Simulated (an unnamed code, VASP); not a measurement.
# HgBr (Kuzminite) in two plane-wave programs, part 2 of 3

One calculation is typed for both programs; each brings its own data sets and cutoff. How far apart do they land?

VASP 6.6.1 and the unnamed code.

So far: Starting point; the unnamed code: zone-centre phonons, LDA.

In doubt: the program warns that the response may not be converged on this k-mesh, which bears on dielectric and field responses.

## (3) VASP: zone-centre phonons, LDA

Level of this step: LDA; plane waves and PAW (Hg, Br) (VASP).

The same cell, functional (in two slightly different forms) and mesh now go to VASP, with its own data sets and cutoff.

Lines of VASP's logs that name or quote its potential files are left out.

Input file INCAR:

```
SYSTEM = HgBr
PREC = Accurate
ENCUT = 450
EDIFF = 1E-08
NELM = 100
ISMEAR = 0
SIGMA = 0.03
LREAL = .FALSE.
ALGO = Normal
GGA = CA
NBANDS = 25
LORBIT = 11
LWAVE = .FALSE.
LCHARG = .FALSE.
KPAR = 4
IBRION = 8
LEPSILON = .TRUE.
ISIF = 2
```

Input file POSCAR:

```
HgBr
1.0
   -2.3300000000      2.3300000000      5.5600000000
    2.3300000000     -2.3300000000      5.5600000000
    2.3300000000      2.3300000000     -5.5600000000
Hg Br
2 2
Direct
    0.8839006030      0.8839006030      0.0000000000
    0.1160993970      0.1160993970      0.0000000000
    0.6542754562      0.6542754562      0.0000000000
    0.3457245438      0.3457245438      0.0000000000
```

Input file KPOINTS:

```
Automatic mesh
0
Gamma
6 6 6
0 0 0
```

PAW data sets: Hg and Br (LDA family, release 64).

On the command line:

```bash
$ mpirun -np 4 vasp_std
```

Log:

```text
[banner, memory and clock lines left out]
running    4 mpi-ranks, on    1 nodes
 distrk:  each k-point on    1 cores,    4 groups
 distr:  one band on    1 cores,    1 groups

 POSCAR found type information on POSCAR HgBr
 POSCAR found :  2 types and       4 ions
 LDA part: xc-table for (Slater(with rela. corr.)+CA(PZ))
 , standard interpolation
 POSCAR, INCAR and KPOINTS ok, starting setup
 FFT: planning ... GRIDC
 FFT: planning ... GRID_SOFT
 FFT: planning ... GRID
 WAVECAR not read
 entering main loop
       N       E                     dE             d eps       ncg     rms          rms(c)
DAV:   1     0.254042785438E+03    0.25404E+03   -0.16399E+04  1500   0.121E+03
DAV:   2     0.729731163274E+01   -0.24675E+03   -0.23817E+03  1686   0.302E+02
DAV:   3    -0.812350613233E+01   -0.15421E+02   -0.15356E+02  1784   0.730E+01
DAV:   4    -0.826230048244E+01   -0.13879E+00   -0.13864E+00  1692   0.712E+00
DAV:   5    -0.826318577525E+01   -0.88529E-03   -0.88521E-03  1764   0.576E-01    0.893E+00
DAV:   6    -0.767010597070E+01    0.59308E+00   -0.10898E+00  1961   0.126E+01    0.670E+00
DAV:   7    -0.763347325687E+01    0.36633E-01   -0.47818E-01  1600   0.405E+00    0.303E+00
DAV:   8    -0.762628302985E+01    0.71902E-02   -0.87685E-02  1669   0.294E+00    0.485E-01
DAV:   9    -0.762384306269E+01    0.24400E-02   -0.13759E-02  1703   0.133E+00    0.143E-01
DAV:  10    -0.762374553619E+01    0.97526E-04   -0.10488E-03  1707   0.243E-01    0.559E-02
DAV:  11    -0.762372979805E+01    0.15738E-04   -0.16657E-04  1638   0.103E-01    0.279E-02
DAV:  12    -0.762373095554E+01   -0.11575E-05   -0.32102E-05  1643   0.376E-02    0.134E-02
DAV:  13    -0.762372999756E+01    0.95798E-06   -0.70714E-06  1614   0.212E-02    0.721E-03
DAV:  14    -0.762372985538E+01    0.14218E-06   -0.65728E-07  1592   0.451E-03    0.181E-03
DAV:  15    -0.762372985229E+01    0.30918E-08   -0.91455E-08  1605   0.241E-03
   1 F= -.76237299E+01 E0= -.76237299E+01  d E =-.972191E-11
 Linear response reoptimize wavefunctions to high precision
DAV:   1    -0.762372985247E+01   -0.18508E-09   -0.18232E-09  1159   0.413E-04
DAV:   2    -0.762372985250E+01   -0.30013E-10   -0.11524E-10   787   0.705E-05
 Linear response G [H, r] |phi>, progress :
  Direction:   1
       N       E                     dE             d eps       ncg     rms
RMM:   1    -0.196859031739E+03   -0.19686E+03   -0.53849E+01  2919   0.777E+01
RMM:   2    -0.183789322840E+03    0.13070E+02   -0.96588E+00  2394   0.167E+01
RMM:   3    -0.183842365522E+03   -0.53043E-01   -0.10754E-01  2474   0.155E+00
RMM:   4    -0.183842963646E+03   -0.59812E-03   -0.22422E-03  2545   0.186E-01
RMM:   5    -0.183842962524E+03    0.11224E-05   -0.78193E-05  2579   0.263E-02
RMM:   6    -0.183842961312E+03    0.12123E-05   -0.94886E-06  2600   0.471E-03
RMM:   7    -0.183842961122E+03    0.18993E-06   -0.65569E-06  2340   0.170E-03
RMM:   8    -0.183842961084E+03    0.37980E-07   -0.10264E-05  1705   0.124E-03
RMM:   9    -0.183842961069E+03    0.15214E-07   -0.56114E-06  1390   0.118E-03
RMM:  10    -0.183842960948E+03    0.12005E-06   -0.27839E-05  1266   0.118E-03
RMM:  11    -0.183842960663E+03    0.28524E-06   -0.42859E-05  1209   0.118E-03
 Linear response G [H, r] |phi>, progress :
  Direction:   2
       N       E                     dE             d eps       ncg     rms
RMM:   1    -0.196668948793E+03   -0.19667E+03   -0.34970E+01  2949   0.781E+01
RMM:   2    -0.183612804222E+03    0.13056E+02   -0.99883E+00  2405   0.165E+01
RMM:   3    -0.183658469046E+03   -0.45665E-01   -0.12554E-01  2473   0.158E+00
RMM:   4    -0.183658295510E+03    0.17354E-03   -0.32831E-03  2543   0.191E-01
RMM:   5    -0.183658226374E+03    0.69136E-04   -0.19138E-04  2566   0.277E-02
RMM:   6    -0.183658214215E+03    0.12159E-04   -0.39610E-06  2599   0.499E-03
RMM:   7    -0.183658212026E+03    0.21888E-05    0.18741E-05  2340   0.175E-03
RMM:   8    -0.183658211461E+03    0.56597E-06    0.20015E-05  1728   0.125E-03
RMM:   9    -0.183658210165E+03    0.12957E-05    0.11139E-05  1438   0.118E-03
RMM:  10    -0.183658209723E+03    0.44202E-06    0.10970E-05  1293   0.117E-03
RMM:  11    -0.183658209898E+03   -0.17499E-06    0.32312E-05  1236   0.117E-03
 Linear response G [H, r] |phi>, progress :
  Direction:   3
       N       E                     dE             d eps       ncg     rms
RMM:   1    -0.165301379748E+03   -0.16530E+03    0.33589E+02  3505   0.875E+01
RMM:   2    -0.179043537401E+03   -0.13742E+02   -0.18510E+01  2357   0.239E+01
RMM:   3    -0.179298117424E+03   -0.25458E+00   -0.33221E-01  2453   0.225E+00
RMM:   4    -0.179312069623E+03   -0.13952E-01   -0.10215E-02  2489   0.291E-01
RMM:   5    -0.179312066590E+03    0.30339E-05   -0.43172E-04  2514   0.448E-02
RMM:   6    -0.179312053870E+03    0.12720E-04   -0.53164E-05  2547   0.814E-03
RMM:   7    -0.179312050664E+03    0.32061E-05   -0.25530E-05  2238   0.233E-03
[...]
RMM:   4    -0.139532352115E+01   -0.16759E-01   -0.12044E-01  3421   0.159E+00    0.307E-01
RMM:   5    -0.141887721276E+01   -0.23554E-01   -0.38327E-03  3722   0.315E-01    0.340E-02
RMM:   6    -0.142043406530E+01   -0.15569E-02   -0.17244E-04  3774   0.632E-02    0.174E-02
RMM:   7    -0.142158958533E+01   -0.11555E-02   -0.24510E-05  3790   0.234E-02    0.635E-03
[...]
RMM:  10    -0.360016487661E+01   -0.36859E-03    0.30716E-06  2294   0.229E-03    0.106E-03
RMM:  11    -0.360024879584E+01   -0.83919E-04    0.10194E-05  2199   0.101E-03    0.148E-04
RMM:  12    -0.360024728449E+01    0.15114E-05    0.45536E-06  2389   0.309E-04    0.144E-04
RMM:  13    -0.360025646329E+01   -0.91788E-05    0.14669E-06  1924   0.244E-04    0.342E-05
RMM:  14    -0.360025733076E+01   -0.86747E-06    0.14799E-07  1045   0.910E-05    0.168E-05
RMM:  15    -0.360025789914E+01   -0.56838E-06    0.41892E-07   748   0.912E-05    0.399E-06
 change of polarisation eV/A/(eV/A) component  3 :     0.202     0.336     5.638
 dielectric tensor                  component  3 :     0.302     0.503     9.450
 Linear response DOF=           4
 Linear response progress:
  Degree of freedom:   1/  4
       N       E                     dE             d eps       ncg     rms          rms(c)
RMM:   1    -0.382962752020E+00   -0.38296E+00   -0.15488E-01  5605   0.229E+00
RMM:   2    -0.381810568140E+00    0.11522E-02   -0.14204E-03  5313   0.258E-01    0.568E-02
RMM:   3    -0.381255734889E+00    0.55483E-03   -0.96237E-05  5210   0.474E-02    0.325E-02
RMM:   4    -0.380835290565E+00    0.42044E-03   -0.55777E-05  5414   0.356E-02    0.109E-02
RMM:   5    -0.380782398296E+00    0.52892E-04   -0.22194E-06  5678   0.773E-03    0.947E-04
RMM:   6    -0.380771437357E+00    0.10961E-04   -0.16120E-07  5399   0.181E-03    0.449E-04
RMM:   7    -0.380771508950E+00   -0.71593E-07   -0.52485E-09  5636   0.603E-04    0.872E-05
RMM:   8    -0.380771564118E+00   -0.55169E-07   -0.51708E-09  5771   0.117E-04    0.488E-05
RMM:   9    -0.380771401133E+00    0.16299E-06   -0.47423E-09  5664   0.760E-05    0.681E-06
RMM:  10    -0.380771428842E+00   -0.27709E-07   -0.57131E-09  5873   0.326E-05    0.194E-06
RMM:  11    -0.380771477583E+00   -0.48741E-07   -0.60751E-09  4695   0.259E-05    0.607E-07
RMM:  12    -0.380771430084E+00    0.47500E-07   -0.45050E-09  3123   0.245E-05    0.123E-07
RMM:  13    -0.380771484432E+00   -0.54348E-07   -0.21023E-09  2727   0.245E-05    0.399E-08
 first order change of Fermi-energy   0.26388E-05
 force on displaced ion       1 direction 1 :  -0.527  -0.000   0.000
 Born effective charge ion    1 direction 1 :   1.379   0.000   0.000
 Linear response progress:
  Degree of freedom:   2/  4
       N       E                     dE             d eps       ncg     rms          rms(c)
RMM:   1    -0.386824697899E+00   -0.38682E+00   -0.14416E-01  2445   0.235E+00
RMM:   2    -0.383796456318E+00    0.30282E-02   -0.25853E-03  2289   0.309E-01    0.191E-01
RMM:   3    -0.383164867392E+00    0.63159E-03   -0.18990E-04  2430   0.653E-02    0.127E-01
RMM:   4    -0.382638193588E+00    0.52667E-03   -0.69069E-05  2424   0.412E-02    0.320E-02
RMM:   5    -0.382563070293E+00    0.75123E-04   -0.40974E-06  2457   0.135E-02    0.479E-03
RMM:   6    -0.382588176984E+00   -0.25107E-04   -0.29866E-07  2465   0.297E-03    0.150E-03
RMM:   7    -0.382594440694E+00   -0.62637E-05   -0.15793E-08  2438   0.793E-04    0.289E-04
RMM:   8    -0.382596122208E+00   -0.16815E-05   -0.18346E-08  2534   0.236E-04    0.103E-04
RMM:   9    -0.382596221076E+00   -0.98869E-07   -0.48528E-09  2502   0.104E-04    0.276E-05
RMM:  10    -0.382596230698E+00   -0.96221E-08   -0.14503E-09  2530   0.386E-05    0.938E-06
 first order change of Fermi-energy  -0.68862E+01
 force on displaced ion       1 direction 3 :   0.000   0.000 -15.984
 Born effective charge ion    1 direction 3 :   0.000   0.000   2.515
 Linear response progress:
  Degree of freedom:   3/  4
       N       E                     dE             d eps       ncg     rms          rms(c)
RMM:   1    -0.145589222761E+00   -0.14559E+00    0.69527E-02  7472   0.150E+00
RMM:   2    -0.144331153450E+00    0.12581E-02   -0.21216E-03  5210   0.238E-01    0.462E-02
RMM:   3    -0.144420018555E+00   -0.88865E-04   -0.41027E-05  5435   0.300E-02    0.252E-02
RMM:   4    -0.144540142070E+00   -0.12012E-03   -0.12463E-05  5542   0.165E-02    0.432E-03
RMM:   5    -0.144557316867E+00   -0.17175E-04   -0.38597E-07  5602   0.294E-03    0.172E-03
RMM:   6    -0.144555200228E+00    0.21166E-05   -0.73584E-08  5661   0.704E-04    0.595E-04
RMM:   7    -0.144554312928E+00    0.88730E-06   -0.44449E-08  5661   0.318E-04    0.648E-05
RMM:   8    -0.144554080252E+00    0.23268E-06   -0.46186E-08  5730   0.656E-05    0.213E-05
RMM:   9    -0.144553959505E+00    0.12075E-06   -0.48661E-08  5739   0.370E-05    0.428E-06
RMM:  10    -0.144554013481E+00   -0.53976E-07   -0.49930E-08  4840   0.247E-05    0.185E-06
RMM:  11    -0.144554033103E+00   -0.19622E-07   -0.34178E-08  4324   0.237E-05    0.524E-07
RMM:  12    -0.144553998676E+00    0.34427E-07   -0.32302E-08  2647   0.229E-05    0.148E-07
RMM:  13    -0.144553994463E+00    0.42132E-08   -0.38287E-08  2548   0.229E-05    0.446E-08
 first order change of Fermi-energy  -0.17398E-04
 force on displaced ion       3 direction 1 :  -1.043   0.000   0.000
 Born effective charge ion    3 direction 1 :  -1.378   0.000  -0.000
 Linear response progress:
  Degree of freedom:   4/  4
       N       E                     dE             d eps       ncg     rms          rms(c)
RMM:   1    -0.148733908289E+00   -0.14873E+00    0.10988E-01  3341   0.161E+00
RMM:   2    -0.148614783077E+00    0.11913E-03   -0.21736E-03  2305   0.271E-01    0.191E-01
RMM:   3    -0.148768798199E+00   -0.15402E-03   -0.14066E-04  2350   0.569E-02    0.118E-01
RMM:   4    -0.148952183951E+00   -0.18339E-03   -0.51360E-05  2359   0.310E-02    0.224E-02
RMM:   5    -0.148932017098E+00    0.20167E-04   -0.20160E-06  2449   0.776E-03    0.565E-03
RMM:   6    -0.148908994611E+00    0.23022E-04   -0.52785E-07  2332   0.290E-03    0.168E-03
RMM:   7    -0.148910672713E+00   -0.16781E-05   -0.45023E-08  2491   0.692E-04    0.435E-04
RMM:   8    -0.148910929456E+00   -0.25674E-06   -0.16484E-08  2467   0.197E-04    0.586E-05
RMM:   9    -0.148910897503E+00    0.31953E-07   -0.12417E-08  2527   0.726E-05    0.290E-05
RMM:  10    -0.148910923903E+00   -0.26400E-07   -0.11165E-08  2540   0.439E-05    0.827E-06
RMM:  11    -0.148910912711E+00    0.11191E-07   -0.22808E-08  2451   0.302E-05    0.187E-06
RMM:  12    -0.148910912938E+00   -0.22637E-09   -0.11142E-08  2103   0.252E-05    0.754E-07
 first order change of Fermi-energy  -0.77636E+01
 force on displaced ion       3 direction 3 :  -0.000  -0.000  -6.534
 Born effective charge ion    3 direction 3 :   0.000   0.000  -2.517
 Born effective charges drift removed
 Linear response finished
```

Hardware: 4 MPI ranks of Intel Xeon Platinum 8488C (Sapphire Rapids), shared host.

(Continued in part 3 of 3.)

[Lines on the potential files, build, host, timing and source positions are cut from VASP's logs without a mark.]

[Logs are printed without paths, hosts, clocks, repeated set-up lines and the standing remarks that a program may print on its own settings, such as how far it seeks lower states.]

[Hosts, paths, dates, database ids (printed as entryN), source tags and the programs' standing remarks are cut or masked in the printed files.]
